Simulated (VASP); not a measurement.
# TiSeS (P3m1) in VASP: a series of runs, part 3 of 3

VASP 6.6.1.

### Step 5. Single point, PBEsol

This run uses another cell than the first one, of 23.45 Å³/atom.

INCAR

```
PREC = Accurate ; ENCUT = 500
EDIFF = 1E-6 ; ISMEAR = -1
SIGMA = 0.1 ; LREAL = False
LASPH = True ; NELM = 120
ALGO = Normal ; ISIF = 2
LWAVE = False ; LCHARG = True
GGA = PS ; LELF = True
LVHAR = True ; NBANDS = 19
GGA_COMPAT = False
```

KPOINTS

```
regular mesh
0
Gamma
  6 6 4
```

POSCAR

```
TiSeS
1.0
    3.5789146773      0.0000000000      0.0000000000
   -1.7894522087      3.0994305820      0.0000000000
    0.0000000000      0.0000000000      6.3425299230
Ti Se S
1 1 1
Direct
    0.3333333333      0.6666666667      0.9859800000
    0.6666666667      0.3333333333      0.2432100000
    0.0000000000      0.0000000000      0.7708100000
```

Potentials or basis: VASP PAW PBE potentials, release 64 (Ti_sv, Se, S).

The run is started by

```bash
$ cat potpaw_PBE.64/Ti_sv/POTCAR potpaw_PBE.64/Se/POTCAR potpaw_PBE.64/S/POTCAR > POTCAR
$ mpirun -np 1 vasp_std > vasp.out
```

OUTCAR:

```text
PREC = Accurate
   ENCUT = 500
   EDIFF = 1E-6
   ISMEAR = -1
   LREAL = False
   LASPH = True
   NELM = 120
   ISIF = 2
   GGA = PS

 ion  position               nearest neighbor table
   1  0.333  0.667  0.986-   3 2.48   3 2.48   3 2.48   2 2.63   2 2.63   2 2.63
   2  0.667  0.333  0.243-   1 2.63   1 2.63   1 2.63
   3  0.000  0.000  0.771-   1 2.48   1 2.48   1 2.48

  LATTYP: Found a hexagonal cell.
 ALAT       =     3.5789146773
 C/A-ratio  =     1.7721936662

  Lattice vectors:

 A1 = (   3.5789146773,   0.0000000000,   0.0000000000)
 A2 = (  -1.7894522087,   3.0994305820,   0.0000000000)
 A3 = (   0.0000000000,   0.0000000000,   6.3425299230)

Analysis of symmetry for initial positions (statically):
=====================================================================
 Subroutine PRICEL returns:
 Original cell was already a primitive cell.

 Routine SETGRP: Setting up the symmetry group for a
 hexagonal supercell.

 Subroutine GETGRP returns: Found  6 space group operations
 (whereof  6 operations were pure point group operations)
 out of a pool of 24 trial point group operations.

The static configuration has the point symmetry C_3v.

Analysis of symmetry for dynamics (positions and initial velocities):
=====================================================================
 Subroutine PRICEL returns:
 Original cell was already a primitive cell.

 Routine SETGRP: Setting up the symmetry group for a
 hexagonal supercell.

 Subroutine GETGRP returns: Found  6 space group operations
 (whereof  6 operations were pure point group operations)
 out of a pool of 24 trial point group operations.

The dynamic configuration has the point symmetry C_3v.

 Subroutine INISYM returns: Found  6 space group operations
 (whereof  6 operations are pure point group operations),
[... 110 lines left out ...]
   EMIN   =  10.00;   EMAX   =-10.00  energy-range for DOS
   EFERMI =   0.00;   METHOD = LEGACY
   ISMEAR =    -1;   SIGMA  =   0.10  broadening in eV -4-tet -1-fermi 0-gaus
   EFERMI_NEDOS =   21; number of points for ismear=-14 and -15
   IALGO  =     38    algorithm
   IMIX   =      4    mixing-type and parameters
     AMIX     =   0.40;   BMIX     =  1.00
     AMIX_MAG =   1.60;   BMIX_MAG =  1.00
  volume/ion in A,a.u.               =      23.45       158.26
  Fermi-wavevector in a.u.,A,eV,Ry     =   1.143879  2.161617 17.802659  1.308459
  Thomas-Fermi vector in A             =   2.280573
   LORBIT       =      0    0 simple, 1 ext, 2 COOP (PROOUT), +10 PAW based schemes
   GGA     = PS    functional components
   LHFCALC =     F    Hartree Fock is set to
   AEXX    =    0.0000 exact exchange contribution
   IVDW    =     0    specifies the selected vdW correction
   LEPSILON=     F    determine dielectric tensor
   LRPA    =     F    only Hartree local field effects (RPA)
 non-spin polarized calculation
  energy-cutoff  :      500.00
  volume of cell :       70.36
 maximum number of plane-waves:      1817
 NGX is ok and might be reduce to    28
   NGX = 13   NGY = 13   NGZ = 23

 number of electron      24.0000006 magnetization

 Free energy of the ion-electron system (eV)
  ---------------------------------------------------
  ext. energy  EPLUGINS =         0.00000000
  ---------------------------------------------------
  free energy    TOTEN  =       -20.09989526 eV

  energy without entropy =      -20.06859496  energy(sigma->0) =      -20.08424511

 E-fermi :   3.6403     XC(G=0):  -9.4812

 val. band max:        3.1952093110   @ k =   0.1667   0.0000   0.0000
 cond. band min:       3.6537406664   @ k =   0.5000   0.0000   0.5000
 fundamental gap:      0.4585313555
 Fermi energy:         3.6402690237

 k-point     1 :       0.0000    0.0000    0.0000
  band No.  band energies     occupation
      1     -53.9461      2.00000
      2     -30.2430      2.00000
      3     -30.2385      2.00000
      4     -30.2384      2.00000
      5      -9.7332      2.00000
      6      -8.5695      2.00000
[... 505 lines left out ...]
      6      -8.2226      2.00000
[... 11 lines left out ...]
     18      10.5690      0.00000
     19      10.8240      0.00000

------------------------ aborting loop because EDIFF is reached ----------------------------------------

  FORCE on cell =-STRESS in cart. coord.  units (eV):
  Direction    XX          YY          ZZ          XY          YZ          ZX
  --------------------------------------------------------------------------------------
  -------------------------------------------------------------------------------------
  Total       -3.8240562     -3.8240551     -2.5946209     -0.0000063      0.0000000     -0.0000000
  in kB      -87.0841403    -87.0841152    -59.0865603     -0.0001441      0.0000000     -0.0000000
  external PRESSURE =     -77.7516053 kB  Pullay stress =       0.0000000 kB

 VOLUME and BASIS-vectors are now :
 -----------------------------------------------------------------------------
  energy-cutoff  :      500.00
  volume of cell :       70.36
      direct lattice vectors                 reciprocal lattice vectors
     3.578914677  0.000000000  0.000000000     0.279414317  0.161319492  0.000000000
    -1.789452209  3.099430582  0.000000000     0.000000000  0.322639909  0.000000000
     0.000000000  0.000000000  6.342529923     0.000000000  0.000000000  0.157665791

 POSITION                                       TOTAL-FORCE (eV/Angst)
 -----------------------------------------------------------------------------------
      0.00000      2.06629      6.25361         0.000000     -0.000000     -0.171024
      1.78946      1.03314      1.54257         0.000000     -0.000000     -0.652889
      0.00000      0.00000      4.88889        -0.000000      0.000000      0.823913
 -----------------------------------------------------------------------------------
    total drift:                               -0.000005     -0.000001     -0.000073

  FREE ENERGIE OF THE ION-ELECTRON SYSTEM (eV)
  ---------------------------------------------------
  free  energy   TOTEN  =       -20.0998952596 eV

  energy  without entropy=      -20.0685949621  energy(sigma->0) =      -20.08424511
```

Run time: 24 s. Hardware: 1 thread of Intel Xeon 8481C, shared host; peak memory 0.2 GiB.

Results:

- Free energy: -20.0999 eV
- Pressure: -7.8 GPa
- Largest force: 0.824 eV/Å
- Band gap on the k mesh: zero (bands 12 and 13 overlap by 0.22 eV)

Forces in eV/Å, atoms in the order of the input:
```
Ti   0.000  0.000 -0.171
Se   0.000  0.000 -0.653
S    0.000  0.000  0.824
```

Caveat: the cell stands under tension; the PAW data sets were made with another functional, which shifts forces and pressure a little; this functional lacks dispersion, which binds layers or chains, so the pressure and a relaxed spacing across them are unreliable.

### Step 6. Overview

```csv
cell,gap on the mesh (eV),pressure (GPa),largest force (eV/Å)
"a = 3.534, b = 3.534, c = 6.263 Å, angles 90.0, 90.0, 120.0°, 3 atoms",none,-5.5,0.48
"a = 3.441, b = 3.441, c = 6.098 Å, angles 90.0, 90.0, 120.0°, 3 atoms",none,0.8,0.56
"a = 3.488, b = 3.488, c = 6.182 Å, angles 90.0, 90.0, 120.0°, 3 atoms",none,-2.7,0.18
"a = 3.579, b = 3.579, c = 6.343 Å, angles 90.0, 90.0, 120.0°, 3 atoms",none,-7.8,0.82
```

Alike in all rows: task single point; level PBEsol; potentials or basis VASP PAW PBE potentials, release 64 (Ti_sv, Se, S); no spin polarisation; k mesh 6 × 6 × 4; cutoff (eV) 500; smearing fermi-dirac 0.1 eV.

Caveats: the PAW data sets were made with another functional, which shifts forces and pressure a little; this functional lacks dispersion, which binds layers or chains, so the pressure and a relaxed spacing across them are unreliable; the cell stands under tension (at least some runs).

Absolute energies hang on the potentials; compare differences alone.

The gap in the log of VASP goes by the Fermi energy; the results here count the filled bands.